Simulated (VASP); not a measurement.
# Si (P6_3/mmc) in VASP: notebook

Si is run at these levels: PBEsol; tasks: single point, relaxation of cell and atoms.

Everything below comes from runs of VASP 6.6.1. Logs are shortened: lines on timing, memory, paths and dates and some standing lists are left out, and cuts for length are marked.

## (1) The cell of the first run

It takes space group P6_3/mmc (No. 194, hexagonal). Conventional cell: a = 2.370 Å, b = 2.370 Å, c = 4.043 Å, α = 90.00°, β = 90.00°, γ = 120.00°. Si (site symmetry -6m2) has 12 Si at 2.37 to 2.44 Å within 3.1 Å.

## (2) Single point, PBEsol

File INCAR:

```
PREC = Accurate
ENCUT = 520
EDIFF = 1E-7
ISMEAR = 0
SIGMA = 0.1
LREAL = F
LASPH = T
NELM = 100
ALGO = Normal
ISIF = 2
LWAVE = F
LCHARG = F
GGA = PS
NBANDS = 11
```

File KPOINTS:

```
regular mesh
0
Gamma
  21 21 10
```

File POSCAR:

```
Si
1.0
    2.3697990414      0.0000000000      0.0000000000
   -1.1848995207      2.0523061717      0.0000000000
    0.0000000000      0.0000000000      4.0429933055
Si
2
Direct
    0.3333333333      0.6666666667      0.2500000000
    0.6666666667      0.3333333333      0.7500000000
```

Potentials or basis: VASP PAW PBE potentials, release 64 (Si).

On the command line:

```
$ cat potpaw_PBE.64/Si/POTCAR > POTCAR
$ mpirun -np 1 vasp_std > vasp.out
```

OUTCAR:

```text
PREC = Accurate
   ENCUT = 520
   EDIFF = 1E-7
   ISMEAR = 0
   LREAL = F
   LASPH = T
   NELM = 100
   ISIF = 2
   GGA = PS

 ion  position               nearest neighbor table
   1  0.333  0.667  0.250-   2 2.44   2 2.44   2 2.44   2 2.44   2 2.44   2 2.44
   2  0.667  0.333  0.750-   1 2.44   1 2.44   1 2.44   1 2.44   1 2.44   1 2.44

  LATTYP: Found a hexagonal cell.
 ALAT       =     2.3697990414
 C/A-ratio  =     1.7060490087

  Lattice vectors:

 A1 = (   2.3697990414,   0.0000000000,   0.0000000000)
 A2 = (  -1.1848995207,   2.0523061717,   0.0000000000)
 A3 = (   0.0000000000,   0.0000000000,   4.0429933055)

Analysis of symmetry for initial positions (statically):
=====================================================================
 Subroutine PRICEL returns:
 Original cell was already a primitive cell.

 Routine SETGRP: Setting up the symmetry group for a
 hexagonal supercell.

 Subroutine GETGRP returns: Found 24 space group operations
 (whereof 12 operations were pure point group operations)
 out of a pool of 24 trial point group operations.

The static configuration has the point symmetry D_3d.
 The point group associated with its full space group is D_6h.

Analysis of symmetry for dynamics (positions and initial velocities):
=====================================================================
 Subroutine PRICEL returns:
 Original cell was already a primitive cell.

 Routine SETGRP: Setting up the symmetry group for a
 hexagonal supercell.

 Subroutine GETGRP returns: Found 24 space group operations
 (whereof 12 operations were pure point group operations)
 out of a pool of 24 trial point group operations.

The dynamic configuration has the point symmetry D_3d.
 The point group associated with its full space group is D_6h.

 Subroutine INISYM returns: Found 24 space group operations
 (whereof 12 operations are pure point group operations),
 and found     1 'primitive' translations

----------------------------------------------------------------------------------------

                                     Primitive cell

  volume of cell :      19.6633

  direct lattice vectors                    reciprocal lattice vectors
     2.369799041  0.000000000  0.000000000     0.421976709  0.243628366  0.000000000
    -1.184899521  2.052306172  0.000000000     0.000000000  0.487256733  0.000000000
     0.000000000  0.000000000  4.042993305     0.000000000  0.000000000  0.247341493

  length of vectors
     2.369799041  2.369799041  4.042993305     0.487256733  0.487256733  0.247341493

  position of ions in fractional coordinates (direct lattice)
     0.333333333  0.666666667  0.250000000
     0.666666667  0.333333333  0.750000000

  ion indices of the primitive-cell ions
   primitive index   ion index
                 1           1
                 2           2

----------------------------------------------------------------------------------------

 KPOINTS: regular mesh

Automatic generation of k-mesh.
 Grid dimensions read from file:
 generate k-points for:   21   21   10

 Generating k-lattice:

  Cartesian coordinates                     Fractional coordinates (reciprocal lattice)
     0.020094129  0.011601351  0.000000000     0.047619048  0.000000000  0.000000000
     0.000000000  0.023202702  0.000000000     0.000000000  0.047619048  0.000000000
     0.000000000  0.000000000  0.024734149     0.000000000  0.000000000  0.100000000

  Length of vectors
     0.023202702  0.023202702  0.024734149

  Shift w.r.t. Gamma in fractional coordinates (k-lattice)
     0.000000000  0.000000000  0.000000000

 Subroutine IBZKPT returns following result:
 ===========================================

 Found    288 irreducible k-points:

 Following reciprocal coordinates:
            Coordinates               Weight
  0.000000  0.000000  0.000000      1.000000
  0.047619  0.000000  0.000000      6.000000
  0.095238  0.000000  0.000000      6.000000
  0.142857 -0.000000  0.000000      6.000000
  0.190476  0.000000  0.000000      6.000000
  0.238095  0.000000  0.000000      6.000000
[... 16 lines left out ...]
  0.142857  0.095238  0.000000     12.000000
  0.190476  0.095238  0.000000     12.000000
 [... further k-points ...]
   k-points           NKPTS =    288   k-points in BZ     NKDIM =    288   number of bands    NBANDS=     11
   number of dos      NEDOS =    301   number of ions     NIONS =      2
   total plane-waves  NPLWV =   9720
   dimension x,y,z NGX =    18 NGY =   18 NGZ =   30
   dimension x,y,z NGXF=    36 NGYF=   36 NGZF=   60
   ions per type =               2
   NGX,Y,Z   is equivalent  to a cutoff of  12.63, 12.63, 12.34 a.u.
   NGXF,Y,Z  is equivalent  to a cutoff of  25.25, 25.25, 24.67 a.u.
 SYSTEM =  unknown system
   PREC   = accura    normal or accurate (medium, high low for compatibility)
   ISTART =      0    job   : 0-new  1-cont  2-samecut
   ICHARG =      2    charge: 1-file 2-atom 10-const
   ISPIN  =      1    spin polarized calculation?
   LNONCOLLINEAR =      F non collinear calculations
   LSORBIT =      F    spin-orbit coupling
   LASPH  =      T    aspherical Exc in radial PAW
   ENCUT  =  520.0 eV  38.22 Ry    6.18 a.u.   4.41  4.41  7.52*2*pi/ulx,y,z
   NELM   =    100;   NELMIN=  2; NELMDL= -5     # of ELM steps
   EDIFF  = 0.1E-06   stopping-criterion for ELM
   LREAL  =      F    real-space projection
   EDIFFG = 0.1E-05   stopping-criterion for IOM
   NSW    =      0    number of steps for IOM
   IBRION =     -1    ionic relax: 0-MD 1-quasi-New 2-CG
   NFREE  =      0    steps in history (QN), initial steepest desc. (CG)
   ISIF   =      2    stress and relaxation
   ISYM   =      2    0-nonsym 1-usesym 2-fastsym
   POTIM  = 0.5000    time-step for ionic-motion
   TEBEG  =    0.0;   TEEND  =   0.0 temperature during run
   PSTRESS=    0.0 pullay stress
   NELECT =       8.0000    total number of electrons
   NUPDOWN=      -1.0000    fix difference up-down
   EMIN   =  10.00;   EMAX   =-10.00  energy-range for DOS
   EFERMI =   0.00;   METHOD = LEGACY
   ISMEAR =     0;   SIGMA  =   0.10  broadening in eV -4-tet -1-fermi 0-gaus
   EFERMI_NEDOS =   21; number of points for ismear=-14 and -15
   IALGO  =     38    algorithm
   IMIX   =      4    mixing-type and parameters
     AMIX     =   0.40;   BMIX     =  1.00
     AMIX_MAG =   1.60;   BMIX_MAG =  1.00
  volume/ion in A,a.u.               =       9.83        66.35
  Fermi-wavevector in a.u.,A,eV,Ry     =   1.213070  2.292370 20.021507  1.471539
  Thomas-Fermi vector in A             =   2.348534
   LORBIT       =      0    0 simple, 1 ext, 2 COOP (PROOUT), +10 PAW based schemes
   GGA     = PS    functional components
   LHFCALC =     F    Hartree Fock is set to
   AEXX    =    0.0000 exact exchange contribution
   IVDW    =     0    specifies the selected vdW correction
   LEPSILON=     F    determine dielectric tensor
   LRPA    =     F    only Hartree local field effects (RPA)
 non-spin polarized calculation
 Gauss-broadening in eV      SIGMA  =   0.10
  energy-cutoff  :      520.00
  volume of cell :       19.66
 maximum number of plane-waves:       549
 NGX is ok and might be reduce to    18
   NGX =  9   NGY =  9   NGZ = 15

 number of electron       8.0000000 magnetization

 Free energy of the ion-electron system (eV)
  ---------------------------------------------------
  ext. energy  EPLUGINS =         0.00000000
  ---------------------------------------------------
  free energy    TOTEN  =        -9.34534994 eV

  energy without entropy =       -9.34298695  energy(sigma->0) =       -9.34416845

 E-fermi :  15.9613     XC(G=0): -12.8669

 val. band max:       15.9420014057   @ k =   0.1905   0.1905   0.1000
 cond. band min:      15.9653193222   @ k =   0.4286   0.0000   0.2000
 fundamental gap:      0.0233179165
 Fermi energy:        15.9613211836

 k-point     1 :       0.0000    0.0000    0.0000
  band No.  band energies     occupation
      1      -2.4540      2.00000
      2       6.0233      2.00000
      3       6.3673      2.00000
      4      28.0633      0.00000
      5      28.3977      0.00000
      6      28.3977      0.00000
      7      28.4038      0.00000
      8      28.4038      0.00000
      9      31.0405      0.00000
     10      33.4413      0.00000
     11      34.4355      0.00000

 k-point     2 :       0.0476    0.0000    0.0000
  band No.  band energies     occupation
      1      -2.3761      2.00000
      2       6.0958      2.00000
      3       6.4419      2.00000
      4      26.3176      0.00000
      5      27.1334      0.00000
      6      27.9743      0.00000
      7      29.3417      0.00000
      8      29.7670      0.00000
      9      31.0761      0.00000
     10      33.4688      0.00000
     11      33.9002      0.00000

 k-point     3 :       0.0952    0.0000    0.0000
  band No.  band energies     occupation
      1      -2.1423      2.00000
      2       6.3131      2.00000
      3       6.6648      2.00000
      4      23.9248      0.00000
      5      25.9866      0.00000
      6      27.3553      0.00000
      7      29.3002      0.00000
      8      31.0184      0.00000
      9      31.1040      0.00000
     10      32.0520      0.00000
     11      32.1777      0.00000

 k-point     4 :       0.1429   -0.0000    0.0000
  band No.  band energies     occupation
      1      -1.7534      2.00000
      2       6.6754      2.00000
      3       7.0332      2.00000
      4      21.4770      0.00000
      5      24.9663      0.00000
      6      26.3493      0.00000
      7      28.6072      0.00000
      8      29.2670      0.00000
      9      31.3564      0.00000
     10      31.5358      0.00000
     11      31.6928      0.00000
[... 239 lines left out ...]
 k-point    22 :       0.0952    0.0952    0.0000
  band No.  band energies     occupation
      1      -1.5206      2.00000
      2       6.8928      2.00000
      3       7.2523      2.00000
      4      21.4353      0.00000
      5      21.8997      0.00000
      6      28.4872      0.00000
      7      28.7005      0.00000
      8      28.8203      0.00000
      9      29.4251      0.00000
     10      30.5801      0.00000
     11      31.4464      0.00000

 k-point    23 :       0.1429    0.0952    0.0000
  band No.  band energies     occupation
      1      -0.9789      2.00000
      2       7.4002      2.00000
      3       7.7571      2.00000
      4      19.2411      0.00000
      5      20.7320      0.00000
      6      26.7871      0.00000
      7      26.8871      0.00000
      8      28.2129      0.00000
      9      29.1762      0.00000
     10      29.3327      0.00000
     11      31.9133      0.00000

 k-point    24 :       0.1905    0.0952    0.0000
  band No.  band energies     occupation
      1      -0.2853      2.00000
      2       8.0526      2.00000
      3       8.3890      2.00000
      4      16.9811      0.00000
      5      19.8362      0.00000
      6      24.7289      0.00000
      7      24.9180      0.00000
      8      27.6884      0.00000
      9      28.1559      0.00000
     10      28.9108      0.00000
     11      32.5314      0.00000

 [... further k-points ...]
[... 5 lines left out ...]
  --------------------------------------------------------------------------------------
  -------------------------------------------------------------------------------------
  Total        9.2452079      9.2452079      9.2532961      0.0000000      0.0000000      0.0000000
  in kB      753.3045148    753.3045147    753.9635453      0.0000000      0.0000000      0.0000000
  external PRESSURE =     753.5241916 kB  Pullay stress =       0.0000000 kB

 VOLUME and BASIS-vectors are now :
 -----------------------------------------------------------------------------
  energy-cutoff  :      520.00
  volume of cell :       19.66
      direct lattice vectors                 reciprocal lattice vectors
     2.369799041  0.000000000  0.000000000     0.421976709  0.243628366  0.000000000
    -1.184899521  2.052306172  0.000000000     0.000000000  0.487256733  0.000000000
     0.000000000  0.000000000  4.042993305     0.000000000  0.000000000  0.247341493

 POSITION                                       TOTAL-FORCE (eV/Angst)
 -----------------------------------------------------------------------------------
     -0.00000      1.36820      1.01075        -0.000000     -0.000000      0.000000
      1.18490      0.68410      3.03224         0.000000      0.000000      0.000000
 -----------------------------------------------------------------------------------
    total drift:                                0.000000     -0.000000     -0.000000

  FREE ENERGIE OF THE ION-ELECTRON SYSTEM (eV)
  ---------------------------------------------------
  free  energy   TOTEN  =        -9.3453499431 eV

  energy  without entropy=       -9.3429869475  energy(sigma->0) =       -9.34416845
```

Run time: 18 s. Hardware: 1 thread of Intel Xeon 6975P-C (Granite Rapids), shared host; peak memory 0.16 GiB.

What came out:

```yaml
Free_energy: -9.3453 eV
Pressure: 75.4 GPa
Band_gap_on_the_k_mesh: zero (band 4 reaches 28.06 eV, above the bottom of band 5 at 12.31 eV)
```

Caveat: the PAW data sets were made with another functional, which shifts forces and pressure a little.

## (3) Relaxation of cell and atoms, PBEsol, target pressure 75 GPa, at which the enthalpy is minimised

File INCAR:

```
ALGO     = Normal         # electronic algorithm
EDIFF    = 1E-6           # SCF threshold, eV
EDIFFG   = -0.002         # ionic threshold
ENCUT    = 600            # plane-wave cutoff, eV
GGA      = PS             # functional
IBRION   = 2              # ionic algorithm
ISIF     = 3              # what is computed and relaxed
ISMEAR   = 0              # smearing method
LASPH    = T              # aspherical terms in the spheres
LCHARG   = F              # write CHGCAR
LREAL    = F              # projectors in reciprocal space
LWAVE    = F              # write WAVECAR
NELM     = 100            # most SCF steps
NSW      = 100            # ionic steps
PREC     = Accurate       # precision mode
PSTRESS  = 750.0        
SIGMA    = 0.1            # smearing width, eV
```

File KPOINTS:

```
k-points
0
Gamma
  21 21 10
```

File POSCAR:

```
Si
1.0
    2.3682392714      0.0000000000      0.0000000000
   -1.1841196357      2.0509553713      0.0000000000
    0.0000000000      0.0000000000      4.0469991189
Si
2
Direct
    0.3333333333      0.6666666667      0.2500000000
    0.6666666667      0.3333333333      0.7500000000
```

Potentials or basis: VASP PAW PBE potentials, release 64 (Si).

On the command line:

```
$ cat potpaw_PBE.64/Si/POTCAR > POTCAR
$ mpirun -np 1 vasp_std > vasp.out
```

OUTCAR:

```text
EDIFF = 1E-6
   EDIFFG = -0.002
   ENCUT = 600
   GGA = PS
   IBRION = 2
   ISIF = 3
   ISMEAR = 0
   LASPH = T
   LREAL = F
   NELM = 100
   NSW = 100
   PREC = Accurate
   PSTRESS = 750.0

 ion  position               nearest neighbor table
   1  0.333  0.667  0.250-   2 2.44   2 2.44   2 2.44   2 2.44   2 2.44   2 2.44
   2  0.667  0.333  0.750-   1 2.44   1 2.44   1 2.44   1 2.44   1 2.44   1 2.44

  LATTYP: Found a hexagonal cell.
 ALAT       =     2.3682392714
 C/A-ratio  =     1.7088641202

  Lattice vectors:

 A1 = (   2.3682392714,   0.0000000000,   0.0000000000)
 A2 = (  -1.1841196357,   2.0509553713,   0.0000000000)
 A3 = (   0.0000000000,   0.0000000000,   4.0469991189)

Analysis of symmetry for initial positions (statically):
=====================================================================
[... 334 lines left out ...]
  free energy    TOTEN  =        -9.35386386 eV

  energy without entropy =       -9.35149488  energy(sigma->0) =       -9.35267937

 E-fermi :  15.9457     XC(G=0): -12.8628

 val. band max:       15.9249297799   @ k =   0.1905   0.1905   0.1000
 cond. band min:      15.9486118396   @ k =   0.4286   0.0000   0.2000
 fundamental gap:      0.0236820597
 Fermi energy:        15.9457252124

 k-point     1 :       0.0000    0.0000    0.0000
  band No.  band energies     occupation
      1      -2.4595      2.00000
      2       6.0139      2.00000
      3       6.3532      2.00000
      4      28.0412      0.00000
      5      28.3787      0.00000
      6      28.3787      0.00000
      7      28.3815      0.00000
      8      28.3815      0.00000
[... 243 lines left out ...]
 k-point    24 :       0.1905    0.0952    0.0000
  band No.  band energies     occupation
      1      -0.2918      2.00000
      2       8.0424      2.00000
      3       8.3743      2.00000
      4      16.9657      0.00000
      5      19.8194      0.00000
      6      24.7107      0.00000
      7      24.8948      0.00000
      8      27.6625      0.00000

 [... further k-points ...]
[... 5 lines left out ...]
  --------------------------------------------------------------------------------------
  -------------------------------------------------------------------------------------
  Total        9.2145290      9.2145290      9.2141793      0.0000000      0.0000000      0.0000000
  in kB      750.1143933    750.1143933    750.0859204      0.0000000      0.0000000      0.0000000
  external PRESSURE =       0.1049023 kB  Pullay stress =     750.0000000 kB
[... 21 lines left out ...]
  energy  without entropy=       -9.3514948811  energy(sigma->0) =       -9.35267937

  enthalpy is  TOTEN    =        -0.1407400418 eV   P V=        9.2131238145

 reached required accuracy - stopping structural energy minimisation
```

CONTCAR:

```text
Si
   1.00000000000000
     2.3704370438637370   -0.0000000000000000   -0.0000000000000000
    -1.1852185219318685    2.0528586980967312    0.0000000000000000
    -0.0000000000000000    0.0000000000000000    4.0445363604174647
  Si
     2
Direct
     0.3333333332999970    0.6666666667000030    0.2500000000000000
     0.6666666667000030    0.3333333332999970    0.7500000000000000

  0.00000000E+00  0.00000000E+00  0.00000000E+00
  0.00000000E+00  0.00000000E+00  0.00000000E+00
```

Wall time 37 s (1 thread of Intel Xeon 6975P-C (Granite Rapids), shared host); peak memory 0.16 GiB.

What came out:

```
Free energy                                            : -9.3539 eV
Relaxed volume                                         : 9.84 Å³/atom
Relaxed cell                                           : a = 2.370 Å, b = 2.370 Å, c = 4.045 Å, α = 90.00°, β = 90.00°, γ = 120.00°
Space group after relaxing (to 0.05 Å)                 : P6_3/mmc (No. 194)
Energy change on relaxing (the enthalpy is what falls) : -5.8 meV/atom
Ionic steps                                            : 5
Pressure after relaxing                                : 75.0 GPa
Band gap on the k mesh                                 : zero (band 4 reaches 28.04 eV, above the bottom of band 5 at 12.30 eV)
```

Step by step:
| step | energy change (eV) | largest force (eV/Å) | pressure (GPa) | volume (Å³) |
| --- | --- | --- | --- | --- |
| 1 | 0.0000 | 0.0000 | 75.49 | 19.66 |
| 2 | -0.0397 | 0.0000 | 73.85 | 19.74 |
| 3 | -0.0147 | 0.0000 | 74.87 | 19.69 |
| 4 | -0.0085 | 0.0000 | 75.14 | 19.67 |
| 5 | -0.0116 | 0.0000 | 75.01 | 19.68 |

Final structure:
```
Si
1.0
     2.37044    0.00000    0.00000
    -1.18522    2.05286    0.00000
     0.00000    0.00000    4.04454
Si
2
Direct
  0.33333 0.66667 0.25000
  0.66667 0.33333 0.75000
```

Caveat: the cell is relaxed towards a set pressure, so the enthalpy falls and the energy may rise; the PAW data sets were made with another functional, which shifts forces and pressure a little.

(Continued in part 2 of 2.)
